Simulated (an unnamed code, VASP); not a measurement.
# Ge (Germanium): VASP beside the unnamed code, part 4 of 5

Aim: how closely do two programs agree when they are given the same cell, functional and k mesh? The structure shown is the end of the unnamed-code relaxation below.

VASP 6.6.1 and the unnamed code.

So far. Step 3 (VASP: single point, PBEsol, pair 1): The run ends at a pressure of 2.68 GPa.

## Step 6: VASP: single point, PBEsol, pair 2

Level of this step: PBEsol; plane waves and PAW (Ge_d) (VASP).

The same cell, functional, mesh and smearing now go to VASP, with its own data sets.

File INCAR:

```
SYSTEM = Ge
PREC = Accurate
ENCUT = 500
EDIFF = 1E-06
NELM = 120
ISMEAR = 0
SIGMA = 0.015
LREAL = .FALSE.
ALGO = Normal
GGA = PS
NBANDS = 20
LORBIT = 11
LWAVE = .FALSE.
LCHARG = .FALSE.
ISIF = 2
ISYM = 2
LASPH = .TRUE.
GGA_COMPAT = .FALSE.
EFERMI = MIDGAP
KPAR = 2
```

File POSCAR:

```
Ge
1.0
    0.0000000000      2.7810167917      2.8803330704
    2.7810167917      0.0000000000      2.8803330704
    2.7810167917      2.7810167917      0.0000000000
Ge
2
Direct
    0.4999697252      0.4999697252      0.4999930461
    0.7500302748      0.7500302748      0.7500069539
```

File KPOINTS:

```
Points of the shifted mesh
1728
Reciprocal
 0.0416666667  0.0416666667  0.0416666667 1
 0.0416666667  0.0416666667  0.1250000000 1
 0.0416666667  0.0416666667  0.2083333333 1
 0.0416666667  0.0416666667  0.2916666667 1
 0.0416666667  0.0416666667  0.3750000000 1
 0.0416666667  0.0416666667  0.4583333333 1
 0.0416666667  0.0416666667  0.5416666667 1
 0.0416666667  0.0416666667  0.6250000000 1
 0.0416666667  0.0416666667  0.7083333333 1
 0.0416666667  0.0416666667  0.7916666667 1
 0.0416666667  0.0416666667  0.8750000000 1
 0.0416666667  0.0416666667  0.9583333333 1
 0.0416666667  0.1250000000  0.0416666667 1
 0.0416666667  0.1250000000  0.1250000000 1
 0.0416666667  0.1250000000  0.2083333333 1
 0.0416666667  0.1250000000  0.2916666667 1
 0.0416666667  0.1250000000  0.3750000000 1
 0.0416666667  0.1250000000  0.4583333333 1
 0.0416666667  0.1250000000  0.5416666667 1
 0.0416666667  0.1250000000  0.6250000000 1
 0.0416666667  0.1250000000  0.7083333333 1
 0.0416666667  0.1250000000  0.7916666667 1
 0.0416666667  0.1250000000  0.8750000000 1
 0.0416666667  0.1250000000  0.9583333333 1
 0.0416666667  0.2083333333  0.0416666667 1
 0.0416666667  0.2083333333  0.1250000000 1
 0.0416666667  0.2083333333  0.2083333333 1
 0.0416666667  0.2083333333  0.2916666667 1
 0.0416666667  0.2083333333  0.3750000000 1
 0.0416666667  0.2083333333  0.4583333333 1
 0.0416666667  0.2083333333  0.5416666667 1
 0.0416666667  0.2083333333  0.6250000000 1
 0.0416666667  0.2083333333  0.7083333333 1
 0.0416666667  0.2083333333  0.7916666667 1
 0.0416666667  0.2083333333  0.8750000000 1
 0.0416666667  0.2083333333  0.9583333333 1
 0.0416666667  0.2916666667  0.0416666667 1
 0.0416666667  0.2916666667  0.1250000000 1
 0.0416666667  0.2916666667  0.2083333333 1
 0.0416666667  0.2916666667  0.2916666667 1
 0.0416666667  0.2916666667  0.3750000000 1
 0.0416666667  0.2916666667  0.4583333333 1
 0.0416666667  0.2916666667  0.5416666667 1
 0.0416666667  0.2916666667  0.6250000000 1
 0.0416666667  0.2916666667  0.7083333333 1
 0.0416666667  0.2916666667  0.7916666667 1
 0.0416666667  0.2916666667  0.8750000000 1
 0.0416666667  0.2916666667  0.9583333333 1
 0.0416666667  0.3750000000  0.0416666667 1
 0.0416666667  0.3750000000  0.1250000000 1
 0.0416666667  0.3750000000  0.2083333333 1
 0.0416666667  0.3750000000  0.2916666667 1
 0.0416666667  0.3750000000  0.3750000000 1
 0.0416666667  0.3750000000  0.4583333333 1
 0.0416666667  0.3750000000  0.5416666667 1
 0.0416666667  0.3750000000  0.6250000000 1
 0.0416666667  0.3750000000  0.7083333333 1
 0.0416666667  0.3750000000  0.7916666667 1
 0.0416666667  0.3750000000  0.8750000000 1
 0.0416666667  0.3750000000  0.9583333333 1
 0.0416666667  0.4583333333  0.0416666667 1
 0.0416666667  0.4583333333  0.1250000000 1
 0.0416666667  0.4583333333  0.2083333333 1
 0.0416666667  0.4583333333  0.2916666667 1
 0.0416666667  0.4583333333  0.3750000000 1
 0.0416666667  0.4583333333  0.4583333333 1
 0.0416666667  0.4583333333  0.5416666667 1
 0.0416666667  0.4583333333  0.6250000000 1
 0.0416666667  0.4583333333  0.7083333333 1
 0.0416666667  0.4583333333  0.7916666667 1
 0.0416666667  0.4583333333  0.8750000000 1
 0.0416666667  0.4583333333  0.9583333333 1
 0.0416666667  0.5416666667  0.0416666667 1
 0.0416666667  0.5416666667  0.1250000000 1
 0.0416666667  0.5416666667  0.2083333333 1
 0.0416666667  0.5416666667  0.2916666667 1
 0.0416666667  0.5416666667  0.3750000000 1
 0.0416666667  0.5416666667  0.4583333333 1
 0.0416666667  0.5416666667  0.5416666667 1
 0.0416666667  0.5416666667  0.6250000000 1
 0.0416666667  0.5416666667  0.7083333333 1
 0.0416666667  0.5416666667  0.7916666667 1
 0.0416666667  0.5416666667  0.8750000000 1
 0.0416666667  0.5416666667  0.9583333333 1
 0.0416666667  0.6250000000  0.0416666667 1
 0.0416666667  0.6250000000  0.1250000000 1
 0.0416666667  0.6250000000  0.2083333333 1
 0.0416666667  0.6250000000  0.2916666667 1
 0.0416666667  0.6250000000  0.3750000000 1
 0.0416666667  0.6250000000  0.4583333333 1
 0.0416666667  0.6250000000  0.5416666667 1
 0.0416666667  0.6250000000  0.6250000000 1
 0.0416666667  0.6250000000  0.7083333333 1
 0.0416666667  0.6250000000  0.7916666667 1
 0.0416666667  0.6250000000  0.8750000000 1
 0.0416666667  0.6250000000  0.9583333333 1
 0.0416666667  0.7083333333  0.0416666667 1
 0.0416666667  0.7083333333  0.1250000000 1
 0.0416666667  0.7083333333  0.2083333333 1
 0.0416666667  0.7083333333  0.2916666667 1
 0.0416666667  0.7083333333  0.3750000000 1
 0.0416666667  0.7083333333  0.4583333333 1
 0.0416666667  0.7083333333  0.5416666667 1
 0.0416666667  0.7083333333  0.6250000000 1
 0.0416666667  0.7083333333  0.7083333333 1
 0.0416666667  0.7083333333  0.7916666667 1
 0.0416666667  0.7083333333  0.8750000000 1
 0.0416666667  0.7083333333  0.9583333333 1
 0.0416666667  0.7916666667  0.0416666667 1
 0.0416666667  0.7916666667  0.1250000000 1
 0.0416666667  0.7916666667  0.2083333333 1
 0.0416666667  0.7916666667  0.2916666667 1
[... 1390 lines left out ...]
 0.8750000000  0.4583333333  0.1250000000 1
 0.8750000000  0.4583333333  0.2083333333 1
 0.8750000000  0.4583333333  0.2916666667 1
 0.8750000000  0.4583333333  0.3750000000 1
 0.8750000000  0.4583333333  0.4583333333 1
 0.8750000000  0.4583333333  0.5416666667 1
 0.8750000000  0.4583333333  0.6250000000 1
 0.8750000000  0.4583333333  0.7083333333 1
 0.8750000000  0.4583333333  0.7916666667 1
 0.8750000000  0.4583333333  0.8750000000 1
 0.8750000000  0.4583333333  0.9583333333 1
 0.8750000000  0.5416666667  0.0416666667 1
 0.8750000000  0.5416666667  0.1250000000 1
 0.8750000000  0.5416666667  0.2083333333 1
 0.8750000000  0.5416666667  0.2916666667 1
 0.8750000000  0.5416666667  0.3750000000 1
 0.8750000000  0.5416666667  0.4583333333 1
 0.8750000000  0.5416666667  0.5416666667 1
 0.8750000000  0.5416666667  0.6250000000 1
 0.8750000000  0.5416666667  0.7083333333 1
 0.8750000000  0.5416666667  0.7916666667 1
 0.8750000000  0.5416666667  0.8750000000 1
 0.8750000000  0.5416666667  0.9583333333 1
 0.8750000000  0.6250000000  0.0416666667 1
 0.8750000000  0.6250000000  0.1250000000 1
 0.8750000000  0.6250000000  0.2083333333 1
 0.8750000000  0.6250000000  0.2916666667 1
 0.8750000000  0.6250000000  0.3750000000 1
 0.8750000000  0.6250000000  0.4583333333 1
 0.8750000000  0.6250000000  0.5416666667 1
 0.8750000000  0.6250000000  0.6250000000 1
 0.8750000000  0.6250000000  0.7083333333 1
 0.8750000000  0.6250000000  0.7916666667 1
 0.8750000000  0.6250000000  0.8750000000 1
 0.8750000000  0.6250000000  0.9583333333 1
 0.8750000000  0.7083333333  0.0416666667 1
 0.8750000000  0.7083333333  0.1250000000 1
 0.8750000000  0.7083333333  0.2083333333 1
 0.8750000000  0.7083333333  0.2916666667 1
 0.8750000000  0.7083333333  0.3750000000 1
 0.8750000000  0.7083333333  0.4583333333 1
 0.8750000000  0.7083333333  0.5416666667 1
 0.8750000000  0.7083333333  0.6250000000 1
 0.8750000000  0.7083333333  0.7083333333 1
 0.8750000000  0.7083333333  0.7916666667 1
 0.8750000000  0.7083333333  0.8750000000 1
 0.8750000000  0.7083333333  0.9583333333 1
 0.8750000000  0.7916666667  0.0416666667 1
 0.8750000000  0.7916666667  0.1250000000 1
 0.8750000000  0.7916666667  0.2083333333 1
 0.8750000000  0.7916666667  0.2916666667 1
 0.8750000000  0.7916666667  0.3750000000 1
 0.8750000000  0.7916666667  0.4583333333 1
 0.8750000000  0.7916666667  0.5416666667 1
 0.8750000000  0.7916666667  0.6250000000 1
 0.8750000000  0.7916666667  0.7083333333 1
 0.8750000000  0.7916666667  0.7916666667 1
 0.8750000000  0.7916666667  0.8750000000 1
 0.8750000000  0.7916666667  0.9583333333 1
 0.8750000000  0.8750000000  0.0416666667 1
 0.8750000000  0.8750000000  0.1250000000 1
 0.8750000000  0.8750000000  0.2083333333 1
 0.8750000000  0.8750000000  0.2916666667 1
 0.8750000000  0.8750000000  0.3750000000 1
 0.8750000000  0.8750000000  0.4583333333 1
 0.8750000000  0.8750000000  0.5416666667 1
 0.8750000000  0.8750000000  0.6250000000 1
 0.8750000000  0.8750000000  0.7083333333 1
 0.8750000000  0.8750000000  0.7916666667 1
 0.8750000000  0.8750000000  0.8750000000 1
 0.8750000000  0.8750000000  0.9583333333 1
 0.8750000000  0.9583333333  0.0416666667 1
 0.8750000000  0.9583333333  0.1250000000 1
 0.8750000000  0.9583333333  0.2083333333 1
 0.8750000000  0.9583333333  0.2916666667 1
 0.8750000000  0.9583333333  0.3750000000 1
 0.8750000000  0.9583333333  0.4583333333 1
 0.8750000000  0.9583333333  0.5416666667 1
 0.8750000000  0.9583333333  0.6250000000 1
 0.8750000000  0.9583333333  0.7083333333 1
 0.8750000000  0.9583333333  0.7916666667 1
 0.8750000000  0.9583333333  0.8750000000 1
 0.8750000000  0.9583333333  0.9583333333 1
 0.9583333333  0.0416666667  0.0416666667 1
 0.9583333333  0.0416666667  0.1250000000 1
 0.9583333333  0.0416666667  0.2083333333 1
 0.9583333333  0.0416666667  0.2916666667 1
 0.9583333333  0.0416666667  0.3750000000 1
 0.9583333333  0.0416666667  0.4583333333 1
 0.9583333333  0.0416666667  0.5416666667 1
 0.9583333333  0.0416666667  0.6250000000 1
 0.9583333333  0.0416666667  0.7083333333 1
 0.9583333333  0.0416666667  0.7916666667 1
 0.9583333333  0.0416666667  0.8750000000 1
 0.9583333333  0.0416666667  0.9583333333 1
 0.9583333333  0.1250000000  0.0416666667 1
 0.9583333333  0.1250000000  0.1250000000 1
 0.9583333333  0.1250000000  0.2083333333 1
 0.9583333333  0.1250000000  0.2916666667 1
 0.9583333333  0.1250000000  0.3750000000 1
 0.9583333333  0.1250000000  0.4583333333 1
 0.9583333333  0.1250000000  0.5416666667 1
 0.9583333333  0.1250000000  0.6250000000 1
 0.9583333333  0.1250000000  0.7083333333 1
 0.9583333333  0.1250000000  0.7916666667 1
 0.9583333333  0.1250000000  0.8750000000 1
 0.9583333333  0.1250000000  0.9583333333 1
 0.9583333333  0.2083333333  0.0416666667 1
 0.9583333333  0.2083333333  0.1250000000 1
 0.9583333333  0.2083333333  0.2083333333 1
 0.9583333333  0.2083333333  0.2916666667 1
 0.9583333333  0.2083333333  0.3750000000 1
 0.9583333333  0.2083333333  0.4583333333 1
 0.9583333333  0.2083333333  0.5416666667 1
 0.9583333333  0.2083333333  0.6250000000 1
 0.9583333333  0.2083333333  0.7083333333 1
 0.9583333333  0.2083333333  0.7916666667 1
 0.9583333333  0.2083333333  0.8750000000 1
 0.9583333333  0.2083333333  0.9583333333 1
 0.9583333333  0.2916666667  0.0416666667 1
 0.9583333333  0.2916666667  0.1250000000 1
 0.9583333333  0.2916666667  0.2083333333 1
 0.9583333333  0.2916666667  0.2916666667 1
 0.9583333333  0.2916666667  0.3750000000 1
 0.9583333333  0.2916666667  0.4583333333 1
 0.9583333333  0.2916666667  0.5416666667 1
 0.9583333333  0.2916666667  0.6250000000 1
 0.9583333333  0.2916666667  0.7083333333 1
 0.9583333333  0.2916666667  0.7916666667 1
 0.9583333333  0.2916666667  0.8750000000 1
 0.9583333333  0.2916666667  0.9583333333 1
 0.9583333333  0.3750000000  0.0416666667 1
 0.9583333333  0.3750000000  0.1250000000 1
 0.9583333333  0.3750000000  0.2083333333 1
 0.9583333333  0.3750000000  0.2916666667 1
 0.9583333333  0.3750000000  0.3750000000 1
 0.9583333333  0.3750000000  0.4583333333 1
 0.9583333333  0.3750000000  0.5416666667 1
 0.9583333333  0.3750000000  0.6250000000 1
 0.9583333333  0.3750000000  0.7083333333 1
 0.9583333333  0.3750000000  0.7916666667 1
 0.9583333333  0.3750000000  0.8750000000 1
 0.9583333333  0.3750000000  0.9583333333 1
 0.9583333333  0.4583333333  0.0416666667 1
 0.9583333333  0.4583333333  0.1250000000 1
 0.9583333333  0.4583333333  0.2083333333 1
 0.9583333333  0.4583333333  0.2916666667 1
 0.9583333333  0.4583333333  0.3750000000 1
 0.9583333333  0.4583333333  0.4583333333 1
 0.9583333333  0.4583333333  0.5416666667 1
 0.9583333333  0.4583333333  0.6250000000 1
 0.9583333333  0.4583333333  0.7083333333 1
 0.9583333333  0.4583333333  0.7916666667 1
 0.9583333333  0.4583333333  0.8750000000 1
 0.9583333333  0.4583333333  0.9583333333 1
 0.9583333333  0.5416666667  0.0416666667 1
 0.9583333333  0.5416666667  0.1250000000 1
 0.9583333333  0.5416666667  0.2083333333 1
 0.9583333333  0.5416666667  0.2916666667 1
 0.9583333333  0.5416666667  0.3750000000 1
 0.9583333333  0.5416666667  0.4583333333 1
 0.9583333333  0.5416666667  0.5416666667 1
 0.9583333333  0.5416666667  0.6250000000 1
 0.9583333333  0.5416666667  0.7083333333 1
 0.9583333333  0.5416666667  0.7916666667 1
 0.9583333333  0.5416666667  0.8750000000 1
 0.9583333333  0.5416666667  0.9583333333 1
 0.9583333333  0.6250000000  0.0416666667 1
 0.9583333333  0.6250000000  0.1250000000 1
 0.9583333333  0.6250000000  0.2083333333 1
 0.9583333333  0.6250000000  0.2916666667 1
 0.9583333333  0.6250000000  0.3750000000 1
 0.9583333333  0.6250000000  0.4583333333 1
 0.9583333333  0.6250000000  0.5416666667 1
 0.9583333333  0.6250000000  0.6250000000 1
 0.9583333333  0.6250000000  0.7083333333 1
 0.9583333333  0.6250000000  0.7916666667 1
 0.9583333333  0.6250000000  0.8750000000 1
 0.9583333333  0.6250000000  0.9583333333 1
 0.9583333333  0.7083333333  0.0416666667 1
 0.9583333333  0.7083333333  0.1250000000 1
 0.9583333333  0.7083333333  0.2083333333 1
 0.9583333333  0.7083333333  0.2916666667 1
 0.9583333333  0.7083333333  0.3750000000 1
 0.9583333333  0.7083333333  0.4583333333 1
 0.9583333333  0.7083333333  0.5416666667 1
 0.9583333333  0.7083333333  0.6250000000 1
 0.9583333333  0.7083333333  0.7083333333 1
 0.9583333333  0.7083333333  0.7916666667 1
 0.9583333333  0.7083333333  0.8750000000 1
 0.9583333333  0.7083333333  0.9583333333 1
 0.9583333333  0.7916666667  0.0416666667 1
 0.9583333333  0.7916666667  0.1250000000 1
 0.9583333333  0.7916666667  0.2083333333 1
 0.9583333333  0.7916666667  0.2916666667 1
 0.9583333333  0.7916666667  0.3750000000 1
 0.9583333333  0.7916666667  0.4583333333 1
 0.9583333333  0.7916666667  0.5416666667 1
 0.9583333333  0.7916666667  0.6250000000 1
 0.9583333333  0.7916666667  0.7083333333 1
 0.9583333333  0.7916666667  0.7916666667 1
 0.9583333333  0.7916666667  0.8750000000 1
 0.9583333333  0.7916666667  0.9583333333 1
 0.9583333333  0.8750000000  0.0416666667 1
 0.9583333333  0.8750000000  0.1250000000 1
 0.9583333333  0.8750000000  0.2083333333 1
 0.9583333333  0.8750000000  0.2916666667 1
 0.9583333333  0.8750000000  0.3750000000 1
 0.9583333333  0.8750000000  0.4583333333 1
 0.9583333333  0.8750000000  0.5416666667 1
 0.9583333333  0.8750000000  0.6250000000 1
 0.9583333333  0.8750000000  0.7083333333 1
 0.9583333333  0.8750000000  0.7916666667 1
 0.9583333333  0.8750000000  0.8750000000 1
 0.9583333333  0.8750000000  0.9583333333 1
 0.9583333333  0.9583333333  0.0416666667 1
 0.9583333333  0.9583333333  0.1250000000 1
 0.9583333333  0.9583333333  0.2083333333 1
 0.9583333333  0.9583333333  0.2916666667 1
 0.9583333333  0.9583333333  0.3750000000 1
 0.9583333333  0.9583333333  0.4583333333 1
 0.9583333333  0.9583333333  0.5416666667 1
 0.9583333333  0.9583333333  0.6250000000 1
 0.9583333333  0.9583333333  0.7083333333 1
 0.9583333333  0.9583333333  0.7916666667 1
 0.9583333333  0.9583333333  0.8750000000 1
 0.9583333333  0.9583333333  0.9583333333 1
```

PAW data sets: Ge_d (PBE family, release 64).

Command:

```bash
> mpirun -np 2 vasp_std
```

Numbers of over 12 decimals in the logs are rounded to 6 here.

What it wrote:

```text
[banner, memory and clock lines left out]
running    2 mpi-ranks, on    1 nodes
[...]
[... a notice as in an earlier step ...]

 LDA part: xc-table for (Slater+PW92), standard interpolation
 POSCAR, INCAR and KPOINTS ok, starting setup
[...]
entering main loop
       N       E                     dE             d eps       ncg     rms          rms(c)
DAV:   1     0.182056310553E+03    0.18206E+03   -0.14601E+04 74520   0.376E+03
DAV:   2     0.154956249835E+02   -0.16656E+03   -0.16209E+03 69224   0.586E+02
DAV:   3    -0.922100296622E+01   -0.24717E+02   -0.24542E+02 77952   0.144E+02
DAV:   4    -0.100060299962E+02   -0.78503E+00   -0.78442E+00 78240   0.303E+01
[...]
DAV:  10    -0.985999062662E+01   -0.11053E-04   -0.17383E-05 90776   0.378E-02    0.532E-03
DAV:  11    -0.985999176195E+01   -0.11353E-05   -0.40352E-06 79060   0.311E-02    0.130E-03
DAV:  12    -0.985999135528E+01    0.40667E-06   -0.66854E-07 44156   0.172E-02
   1 F= -.98599914E+01 E0= -.98599914E+01  d E =-.129756E-10
```

OUTCAR, selected parts (step 6):

```text
  Total        0.7188520      0.7188520     -0.0421299     -0.0027628     -0.0016075     -0.0016075
  in kB       25.8505700     25.8505700     -1.5150296     -0.0993540     -0.0578063     -0.0578069
  external PRESSURE =      16.7287035 kB  Pullay stress =       0.0000000 kB

 POSITION                                       TOTAL-FORCE (eV/Angst)
 -----------------------------------------------------------------------------------
      2.78091      2.78091      2.88016         0.000039      0.000039      0.000053
      4.17163      4.17163      4.32067        -0.000039     -0.000039     -0.000053
 -----------------------------------------------------------------------------------
    total drift:                               -0.000000     -0.000000      0.000000

  FREE ENERGIE OF THE ION-ELECTRON SYSTEM (eV)
  ---------------------------------------------------
  free  energy   TOTEN  =        -9.8599913553 eV

  energy  without entropy=       -9.8599913553  energy(sigma->0) =       -9.85999136

[... 1 part as in an earlier step ...]

[... 2 further parts left out ...]
[key lines of the parts left out:]
E-fermi :   5.1248
```

The run ends at a pressure of 1.67 GPa.

## Step 7: Side by side

Both answers:

```
              quantity  unnamed  VASP  difference
        pressure (GPa)    1.82   1.67       +0.15
gap on the k mesh (eV)   0.108  0.113      -0.005
```

A gap on the mesh is an upper bound, since the band edges may lie between its points.

## Step 8: unnamed code: relaxation, PBEsol

This run makes the geometry at which the two programs are then compared. The cell compared in this pair holds 45.13 Å³, against 44.55 Å³ for the pair before.

The structure compared here is the end of the unnamed-code relaxation.

File input.yaml:

```yaml
crystal:
  lattice:
    - [0.0, 2.8093945141, 2.8377722365]
    - [2.8093945141, 0.0, 2.8377722365]
    - [2.8093945141, 2.8093945141, 0.0]
  atoms:
    - { symbol: Ge, position: [0.4999723089, 0.4999723089, 0.4999723089] }
    - { symbol: Ge, position: [0.7500276911, 0.7500276911, 0.7500276911] }
  conventional_axes: [[-1, 1, 1], [1, -1, 1], [1, 1, -1]]
kpoints:
  mp_grid: { grid: [12, 12, 12], shift: [0.5, 0.5, 0.5] }
hamiltonian:
  xc: pbesol
  pseudopotentials: { kind: paw, paw: { folder: soft_1 }, xc_functional: pbe }
scf:
  occupations: { method: gaussian, width: 0.015 }
output:
  forces: true
  stress: true
  eigenvalues: true
relax:
  adjacent_minimum: "off"
  f_tol: 0.001
  max_steps: 60
  cell: { stress_tol: 0.01, fix: [a, b, angles] }
```

Command:

```bash
> dft run input.yaml --threads 4 --pin off --max-ram 10240MiB --backend cpu --events-out ev --progress --plain --runs-dir out
```

What it wrote:

```text
[...]
Crystal: 2 atoms, lattice volume = 44.795 Å³
Basis set: ecut = 420 eV, 893 PW (Γ), exchange–correlation on 54×54×54 points (8 copies of the dense FFT grid, shifted against one another)
Bands: 18, of which v1, the nominal top of the filled ones, is band 14 counted from 1 (13 counted from 0)
Symmetry: 4 space group operations
[...]
k-points: 468 of 1728
[...]
k-point 467: bands = [... 10 lower, -2.1922, 0.8420, 6.2665, 6.8891, 9.3193, 12.0534, 12.4045, 15.7961]
--- Relaxed structure (3 steps of the walk, 3 accepted, 1 SCFs on fresh bases) ---
[...]
cell:  # Å, volume = 45.1314 Å³
    - [0, 2.8093945141, 2.859064]
    - [2.8093945141, 0, 2.859064]
    - [2.8093945141, 2.8093945141, 0]
  atoms:
    - { symbol: Ge, position: [0.499970, 0.499970, 0.499984] }
    - { symbol: Ge, position: [0.750030, 0.750030, 0.750016] }
[key lines of the parts left out:]
SCF converged after 5 iterations
Free energy (F): -8507.003970 eV
Fermi energy:    8.519373 eV
P = ⅓ Tr σ = 0.8764 GPa (8.764 kbar)
```

It took 18 s on 4 threads of Arm Neoverse V2, shared host; peak memory 0.61 GiB.

[end of part 4 of 5]

[Lines on the potential files, build, host, timing and source positions are cut from VASP's logs without a mark.]

[Logs are printed without paths, hosts, clocks, repeated set-up lines and the standing remarks that a program may print on its own settings, such as how far it seeks lower states.]

[Hosts, paths, dates, database ids (printed as entryN), source tags and the programs' standing remarks are cut or masked in the printed files.]

[VASP runs that did not converge can be left out without a line of their own.]
